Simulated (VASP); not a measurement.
# Fe3PO7 (Grattarolaite): cell size against the level of theory

How close do the usual functionals, with and without dispersion, come to the cell of Fe3PO7 (Grattarolaite)? The levels: LDA, PBEsol, r2SCAN, r2SCAN + rVV10, optB88-vdW, AM05 and PBEsol + D3(BJ). The start is a cell from a database of measured crystal structures.

Method: LDA, spin-polarised from a ferromagnetic start; plane waves and PAW (Fe, P, O), in the first sound run; inputs show where later runs differ, in VASP 6.6.1.

**Measured values to reproduce.**

“Partial Antiferromagnetic Helical Order in Fe3PO4O3” (2019, arxiv:1910.08818) quotes from earlier work for Fe3PO4O3, rhombohedral, non-centrosymmetric (earlier work, 300 K): lattice constant a (a, hexagonal setting) 8.006 Å [literature value at room temperature]; lattice constant c (c, hexagonal setting) 6.863 Å [literature value at room temperature].

This is a report of a sequence of runs, with most program output left out.

### 1. Starting point

Before any relaxation, the start is as follows. Symmetry: R3m, No. 160, trigonal system. Conventional cell: a = 8.006 Å, b = 8.006 Å, c = 6.863 Å, α = 90.00°, β = 90.00°, γ = 120.00°. Fe has 5 O at 1.89 to 2.19 Å nearest. Nearest to P lie 4 O at 1.50 to 1.57 Å. Nearest to O lie 1 P at 1.57 Å and 3 Fe at 2.19 Å. Nearest to O lie 3 Fe at 1.89 to 1.92 Å. Nearest to O lie 1 P at 1.50 Å and 1 Fe at 1.92 Å. Farther neighbours and most contacts between anions are not listed.

### 2. Relaxation with LDA

The start need not lie at this functional's minimum. ISIF = 3 frees volume, shape and positions, and EDIFFG sets the threshold on forces and stress at which the search stops. LDA, the lowest rung, knows the local density alone.

Input file INCAR:

```
SYSTEM = Fe3PO7
PREC = Accurate
ENCUT = 560
EDIFF = 1E-06
NELM = 100
ISMEAR = -1
SIGMA = 0.05
LREAL = .FALSE.
ALGO = Normal
GGA = CA
NBANDS = 58
ISPIN = 2
MAGMOM = 3 3 3 0 0 0 0 0 0 0 0
LASPH = .TRUE.
LMAXMIX = 4
LORBIT = 11
LWAVE = .FALSE.
LCHARG = .FALSE.
KPAR = 8
IBRION = 2
NSW = 60
ISIF = 3
EDIFFG = -0.01
```

Input file POSCAR:

```
Fe3PO7
1.0
    4.0030000000      2.3111331276      2.2876666667
   -4.0030000000      2.3111331276      2.2876666667
    0.0000000000     -4.6222662551      2.2876666667
Fe P O
3 1 7
Direct
    0.5395000000      0.1485000000      0.5395000000
    0.5395000000      0.5395000000      0.1485000000
    0.1485000000      0.5395000000      0.5395000000
    0.0000000000      0.0000000000      0.0000000000
    0.2289000000      0.2289000000      0.2289000000
    0.3895000000      0.7668000000      0.3895000000
    0.3895000000      0.3895000000      0.7668000000
    0.7668000000      0.3895000000      0.3895000000
    0.8330000000      0.1440000000      0.8330000000
    0.8330000000      0.8330000000      0.1440000000
    0.1440000000      0.8330000000      0.8330000000
```

Input file KPOINTS:

```
Automatic mesh
0
Gamma
4 4 4
0 0 0
```

The projector-augmented-wave data sets are Fe, P and O (PBE family, release 64).

Started as:

```
$ mpirun -np 8 vasp_std
```

Wall time 11 min (8 MPI ranks of Intel Xeon Platinum 8175M at 2.50GHz (Skylake/Cascade Lake), shared host); peak memory 3 GiB.

The moments of the start collapse, so the state is non-magnetic; other starts or orders were not tried. The k-mesh is coarse for a metal. The PAW data sets were made with PBE, though LDA sets exist; this is a small mismatch. After so large a change of volume the plane waves of the start cell no longer fit, so the final stress carries a basis-set error. Oxides and halides of Fe are often magnetic insulators, and a metal at this level, without U or exact exchange, may be an artefact. The run keeps the 6 symmetry operations of its start, so it cannot find a distortion of lower symmetry.

Step by step (22 of 26):

```
step  energy less that of the first step (eV)  largest force (eV/Å)  pressure (GPa)  volume (Å³)
   1                                   0.0000                1.7645           -3.29       126.99
   2                                   0.0270                2.8417           -5.64       122.67
   3                                  -0.1343                1.0422           -4.65       124.96
   5                                   0.6849                3.3902           33.62        98.75
   6                                  -0.4344                1.9586           -6.00       113.83
   7                                  -0.3931                2.6397           10.28       106.11
   8                                  -0.5256                2.2494            0.45       110.38
   9                                  -0.5842                2.0731            4.13       108.46
  11                                  -0.6824                1.4857            5.63       107.48
  12                                  -0.8230                0.7156            3.32       107.96
  13                                  -0.8281                0.9868            2.90       108.06
  14                                  -0.8501                0.7226            1.65       108.58
  15                                  -0.8718                0.2225           -1.15       109.79
  16                                  -0.8762                0.0915           -0.70       109.58
  18                                  -0.8821                0.1325            0.07       109.17
  19                                  -0.8827                0.1546           -0.02       109.13
  20                                  -0.8845                0.0876            0.08       109.09
  21                                  -0.8848                0.0629            0.15       109.06
  22                                  -0.8855                0.0481            0.06       109.12
  24                                  -0.8861                0.0157            0.00       109.20
  25                                  -0.8861                0.0159            0.00       109.20
  26                                  -0.8862                0.0074            0.06       109.20
```

```
conventional cell, symmetrised  before  after   change
                         a (Å)   8.006  7.679   -4.1 %
                         b (Å)   8.006  7.679   -4.1 %
                         c (Å)   6.863  6.415   -6.5 %
              volume (Å³/atom)   11.54   9.93  -14.0 %
```

The atoms that moved most (Å, as changes of fractional coordinates times the final cell):

```
atom      dx      dy      dz  length
 Fe2   0.000  -0.111  -0.016   0.112
 Fe1  -0.096   0.055  -0.016   0.112
 Fe3   0.096   0.055  -0.016   0.112
  P4   0.000   0.000  -0.098   0.098
 O10   0.000  -0.096   0.007   0.097
  O9  -0.084   0.048   0.007   0.097
 O11   0.084   0.048   0.007   0.097
  O5   0.000   0.000   0.058   0.058
```

The relaxed structure:

```xyz
11
Lattice="3.8397 2.2168 2.1382 -3.8397 2.2168 2.1382 0.0000 -4.4336 2.1382" Properties=species:S:1:pos:R:3 pbc="T T T"
Fe    1.4054   -0.8114    2.6087
Fe    0.0000    1.6228    2.6087
Fe   -1.4054   -0.8114    2.6087
P     0.0000    0.0000   -0.0975
O     0.0000    0.0000    1.5260
O    -1.4434    0.8334    3.3278
O     0.0000   -1.6667    3.3278
O     1.4434    0.8334    3.3278
O     2.5620   -1.4792    3.8768
O     0.0000    2.9583    3.8768
O    -2.5620   -1.4792    3.8768
```

Numbers from this step:

```yaml
electrons: 71
bands: 58
irreducible_k_points: 13
symmetry_operations: 6
free_energy_toten: -89.6004 eV
energy_at_zero_smearing: -89.5704 eV
fermi_energy: 4.339 eV
pressure: 0.05790 GPa
moment_of_the_cell_from_the_last_line_of_the_log: 0 μB
metallic: yes
scf_cycles_over_all_ionic_steps: 223
```

Spin moment in the PAW sphere by atom:

```
atom  spin moment in the PAW sphere (μB)
 Fe1                              0.0010
 Fe2                              0.0010
 Fe3                              0.0010
  P4                              0.0000
  O5                              0.0000
  O6                              0.0000
  O7                              0.0000
  O8                              0.0000
  O9                              0.0000
 O10                              0.0000
 O11                              0.0000
```

It ends with a largest force of 0.007 eV/Å and a pressure of 0.06 GPa. The volume lies -14.0 % from that of the database's start, which holds the thermal and zero-point expansion of its experiment. That is far more than a functional's usual error. The conventional cell has a = 7.679 and c = 6.415 Å. The moments are lost on the way, which shrinks a magnet's cell; a magnetic solution may have been missed.

### 3. Relaxation with PBEsol

This step: PBEsol, spin-polarised from a ferromagnetic start; plane waves and PAW (Fe, P, O) (VASP 6.6.1).

PBEsol restores the gradient expansion of exchange and is tuned for the cells of solids.

Edit INCAR of step 2 so:

```diff
@@ -9,3 +9,3 @@
 ALGO = Normal
-GGA = CA
+GGA = PS
 NBANDS = 58
```

POSCAR is that of step 2.

KPOINTS is that of step 2.

Started as:

```
$ mpirun -np 8 vasp_std
```

Wall time 8.6 min (8 MPI ranks); peak memory 3.3 GiB.

The magnetic state follows from one typed start and may not be the lowest. Experiment finds antiferromagnetic order in this phase (below 164 K, arxiv:1707.07433), so this ferromagnetic run describes another state. The gap is read on the k-mesh alone, so it is an upper bound where the band edges lie off the mesh. The PAW data sets were made with PBE, which is usual practice but a small mismatch for other functionals.

The steps of the relaxation:

```
step  energy less that of the first step (eV)  largest force (eV/Å)  pressure (GPa)  volume (Å³)
   1                                   0.0000                1.6923            4.68       126.99
   2                                   0.3896                3.2968           -7.25       133.29
   3                                  -0.0897                0.2640            0.51       128.74
   4                                  -0.0898                0.2377            0.65       128.69
   5                                  -0.0910                0.4704           -0.49       129.57
   6                                  -0.0930                0.2079            0.02       129.18
   7                                  -0.0953                0.0577           -0.21       129.47
   8                                  -0.0953                0.0710           -0.24       129.52
   9                                  -0.0964                0.0527           -0.08       129.38
  10                                  -0.0965                0.0458            0.00       129.32
  11                                  -0.0968                0.0618            0.04       129.28
  12                                  -0.0968                0.0639            0.03       129.28
  13                                  -0.0969                0.0372           -0.02       129.27
  14                                  -0.0969                0.0240           -0.03       129.27
  15                                  -0.0970                0.0112           -0.02       129.25
  16                                  -0.0970                0.0322            0.00       129.20
  17                                  -0.0971                0.0058            0.01       129.18
```

```
conventional cell, symmetrised  before  after  change
                         a (Å)   8.006  8.043  +0.5 %
                         b (Å)   8.006  8.043  +0.5 %
                         c (Å)   6.863  6.917  +0.8 %
              volume (Å³/atom)   11.54  11.74  +1.7 %
```

The atoms that moved most (Å, as changes of fractional coordinates times the final cell):

```
atom      dx      dy      dz  length
  O7   0.000  -0.019  -0.010   0.022
  O6  -0.017   0.010  -0.010   0.022
  O8   0.017   0.010  -0.010   0.022
 O10   0.000  -0.020  -0.009   0.022
  O9  -0.017   0.010  -0.009   0.022
 O11   0.017   0.010  -0.009   0.022
  P4   0.000   0.000   0.013   0.013
 Fe2   0.000   0.003   0.013   0.013
```

Final coordinates:

```xyz
11
Lattice="4.0216 2.3219 2.3057 -4.0216 2.3219 2.3057 0.0000 -4.6438 2.3057" Properties=species:S:1:pos:R:3 pbc="T T T"
Fe    1.5748   -0.9092    2.8432
Fe    0.0000    1.8185    2.8432
Fe   -1.5748   -0.9092    2.8432
P     0.0000    0.0000    0.0134
O     0.0000    0.0000    1.5886
O    -1.5341    0.8857    3.5543
O     0.0000   -1.7714    3.5543
O     1.5341    0.8857    3.5543
O     2.7539   -1.5899    4.1643
O     0.0000    3.1799    4.1643
O    -2.7539   -1.5899    4.1643
```

A gap read on the k-mesh alone can miss the band edges.

This step gave:

| Quantity | Value |
| --- | --- |
| free energy (TOTEN) | -84.9701 eV |
| energy at zero smearing | -84.9613 eV |
| Fermi energy | 2.714 eV |
| pressure | 0.01500 GPa |
| moment of the cell, from the last line of the log | 14.90 μB |
| metallic | no |
| valence top at k | 0.5, 0, 0 |
| conduction bottom at k | 0.5, 0.5, 0 |
| least direct gap at k | 0.5, 0.5, 0.5 |
| SCF cycles over all ionic steps | 119 |
| gap on the k-mesh | 0.1175 eV |
| least direct gap on the k-mesh | 0.2469 eV |

Spin moment in the PAW sphere by atom:

```
atom  spin moment in the PAW sphere (μB)
 Fe1                                4.03
 Fe2                                4.03
 Fe3                                4.03
  P4                                0.04
  O5                                0.18
  O6                                0.45
  O7                                0.45
  O8                                0.45
  O9                                0.17
 O10                                0.17
 O11                                0.17
```

It ends at 11.74 Å³/atom, +1.7 % from the start, with 0.02 GPa left. The conventional cell has a = 8.043 and c = 6.917 Å. The largest moment is 4.03 μB.

### 4. Relaxation with r2SCAN

This step: r2SCAN, spin-polarised from a ferromagnetic start; plane waves and PAW (Fe, P, O) (VASP 6.6.1).

r2SCAN adds the kinetic-energy density, costs more than a GGA and is run with LASPH.

Edit INCAR of step 3 so:

```diff
@@ -9,3 +9,4 @@
 ALGO = Normal
-GGA = PS
+METAGGA = R2SCAN
+LASPH = .TRUE.
 NBANDS = 58
@@ -13,3 +14,2 @@
 MAGMOM = 3 3 3 0 0 0 0 0 0 0 0
-LASPH = .TRUE.
 LMAXMIX = 4
```

POSCAR is that of step 3.

KPOINTS is that of step 3.

Started as:

```
$ mpirun -np 8 vasp_std
```

Run time: 19 min. Hardware: 8 MPI ranks; peak memory 3.6 GiB; 2.4 h of CPU time.

Step by step:

```
step  energy less that of the first step (eV)  largest force (eV/Å)  pressure (GPa)  volume (Å³)
   1                                   0.0000                1.0712            3.69       126.99
   2                                   0.2151                2.5855           -6.09       131.94
   3                                  -0.0420                0.1755            0.57       128.33
   4                                  -0.0420                0.1605            0.62       128.31
   5                                  -0.0456                0.3059           -0.48       129.21
   6                                  -0.0461                0.1993           -0.19       128.96
   7                                  -0.0473                0.2090           -0.17       129.07
   8                                  -0.0475                0.0841           -0.14       129.04
   9                                  -0.0483                0.0435            0.02       128.93
  10                                  -0.0484                0.0342            0.02       128.89
  11                                  -0.0487                0.0220            0.02       128.88
  12                                  -0.0487                0.0191            0.02       128.88
  13                                  -0.0488                0.0271           -0.09       128.91
  14                                  -0.0488                0.0175           -0.07       128.90
  15                                  -0.0488                0.0131           -0.01       128.87
  16                                  -0.0488                0.0124            0.03       128.84
  17                                  -0.0488                0.0140           -0.01       128.84
  18                                  -0.0488                0.0080           -0.01       128.84
```

```
conventional cell, symmetrised  before  after  change
                         a (Å)   8.006  8.040  +0.4 %
                         b (Å)   8.006  8.040  +0.4 %
                         c (Å)   6.863  6.905  +0.6 %
              volume (Å³/atom)   11.54  11.71  +1.5 %
```

The atoms that moved most (Å, as changes of fractional coordinates times the final cell):

```
atom      dx      dy      dz  length
  O7   0.000  -0.014  -0.010   0.017
  O6  -0.012   0.007  -0.010   0.017
  O8   0.012   0.007  -0.010   0.017
 Fe2   0.000   0.002   0.013   0.013
 Fe1   0.002  -0.001   0.013   0.013
 Fe3  -0.002  -0.001   0.013   0.013
 O10   0.000  -0.010  -0.006   0.012
 O11   0.009   0.005  -0.006   0.012
```

The relaxed structure:

```cif
data_structure
_symmetry_space_group_name_H-M 'P 1'
_symmetry_Int_Tables_number 1
_cell_length_a 5.1811
_cell_length_b 5.1811
_cell_length_c 5.1811
_cell_angle_alpha 101.769
_cell_angle_beta 101.769
_cell_angle_gamma 101.769
_cell_volume 128.84
loop_
_atom_site_label
_atom_site_type_symbol
_atom_site_fract_x
_atom_site_fract_y
_atom_site_fract_z
_atom_site_occupancy
Fe1 Fe 0.54155 0.15005 0.54155 1
Fe2 Fe 0.54155 0.54155 0.15005 1
Fe3 Fe 0.15005 0.54155 0.54155 1
P4 P 0.00154 0.00154 0.00154 1
O5 O 0.22843 0.22843 0.22843 1
O6 O 0.38707 0.76739 0.38707 1
O7 O 0.38707 0.38707 0.76739 1
O8 O 0.76739 0.38707 0.38707 1
O9 O 0.83143 0.14469 0.83143 1
O10 O 0.83143 0.83143 0.14469 1
O11 O 0.14469 0.83143 0.83143 1
```

It ends at 11.71 Å³/atom, +1.5 % from the start, with -0.01 GPa left. The conventional cell has a = 8.040 and c = 6.905 Å. The largest moment is 4.17 μB.

### 5. Relaxation with r2SCAN + rVV10

This step: r2SCAN with rVV10, spin-polarised from a ferromagnetic start; plane waves and PAW (Fe, P, O) (VASP 6.6.1).

LUSE_VDW switches on a nonlocal correlation term for dispersion.

Edit INCAR of step 4 so:

```diff
@@ -10,2 +10,6 @@
 METAGGA = R2SCAN
+LUSE_VDW = .TRUE.
+IVDW_NL = 2
+BPARAM = 11.95
+CPARAM = 0.0093
 LASPH = .TRUE.
```

POSCAR is that of step 4.

KPOINTS is that of step 4.

Started as:

```
$ mpirun -np 8 vasp_std
```

The job ended after 44 min (8 MPI ranks; peak memory 5.5 GiB).

Step by step:

```
step  energy less that of the first step (eV)  largest force (eV/Å)  pressure (GPa)  volume (Å³)
   1                                   0.0000                1.1305            2.62       126.99
   2                                   0.2062                2.5974           -5.40       130.49
   3                                  -0.0361                0.1402            0.15       127.91
   4                                  -0.0361                0.1337            0.17       127.89
   5                                  -0.0386                0.2814           -0.30       128.17
   6                                  -0.0387                0.2051           -0.20       128.12
   7                                  -0.0406                0.1135           -0.09       128.09
   8                                  -0.0406                0.1222           -0.09       128.09
   9                                  -0.0417                0.0765           -0.03       127.99
  10                                  -0.0421                0.0563           -0.02       127.92
  11                                  -0.0421                0.0640           -0.02       127.90
  12                                  -0.0423                0.0475           -0.01       127.85
  13                                  -0.0423                0.0490           -0.01       127.84
  14                                  -0.0424                0.0530            0.01       127.80
  15                                  -0.0424                0.0232            0.02       127.82
  16                                  -0.0424                0.0178            0.01       127.82
  17                                  -0.0424                0.0180            0.00       127.82
  18                                  -0.0425                0.0108           -0.01       127.80
  19                                  -0.0425                0.0176           -0.01       127.79
  20                                  -0.0425                0.0201            0.05       127.77
  21                                  -0.0425                0.0033            0.01       127.78
```

```
conventional cell, symmetrised  before  after  change
                         a (Å)   8.006  8.011  +0.1 %
                         b (Å)   8.006  8.011  +0.1 %
                         c (Å)   6.863  6.898  +0.5 %
              volume (Å³/atom)   11.54  11.62  +0.6 %
```

The atoms that moved most (Å, as changes of fractional coordinates times the final cell):

```
atom      dx      dy      dz  length
  O6  -0.016   0.009  -0.015   0.024
  O8   0.016   0.009  -0.015   0.024
  O7   0.000  -0.018  -0.015   0.024
  O9  -0.014   0.008   0.001   0.016
 O11   0.014   0.008   0.001   0.016
 O10   0.000  -0.016   0.001   0.016
  P4   0.000   0.000   0.015   0.015
 Fe1   0.004  -0.002   0.008   0.010
```

The relaxed structure:

```xyz
11
Lattice="4.0054 2.3125 2.2993 -4.0054 2.3125 2.2993 0.0000 -4.6250 2.2993" Properties=species:S:1:pos:R:3 pbc="T T T"
Fe    1.5703   -0.9066    2.8307
Fe    0.0000    1.8133    2.8307
Fe   -1.5703   -0.9066    2.8307
P     0.0000    0.0000    0.0152
O     0.0000    0.0000    1.5814
O    -1.5271    0.8816    3.5393
O     0.0000   -1.7633    3.5393
O     1.5271    0.8816    3.5393
O     2.7457   -1.5852    4.1626
O     0.0000    3.1705    4.1626
O    -2.7457   -1.5852    4.1626
```

It ends at 11.62 Å³/atom, +0.6 % from the start, with 0.01 GPa left. The conventional cell has a = 8.011 and c = 6.898 Å. The largest moment is 4.17 μB. Against plain r2SCAN, the dispersion term moves a by -0.4 % and c by -0.1 %.

(Part 1 of 2 ends here.)

[Lines on the potential files, build, host, timing and source positions are cut from VASP's logs without a mark.]

[Logs are printed without paths, hosts, clocks, repeated set-up lines and the standing remarks that a program may print on its own settings, such as how far it seeks lower states.]

[Hosts, paths, dates, database ids (printed as entryN), source tags and the programs' standing remarks are cut or masked in the printed files.]

[A measured line is paired with the nearest computed mode of its activity, which favours agreement.]

[In band tables of VASP the shares of atoms and orbitals are scaled to a sum of 1 inside the atoms' spheres.]
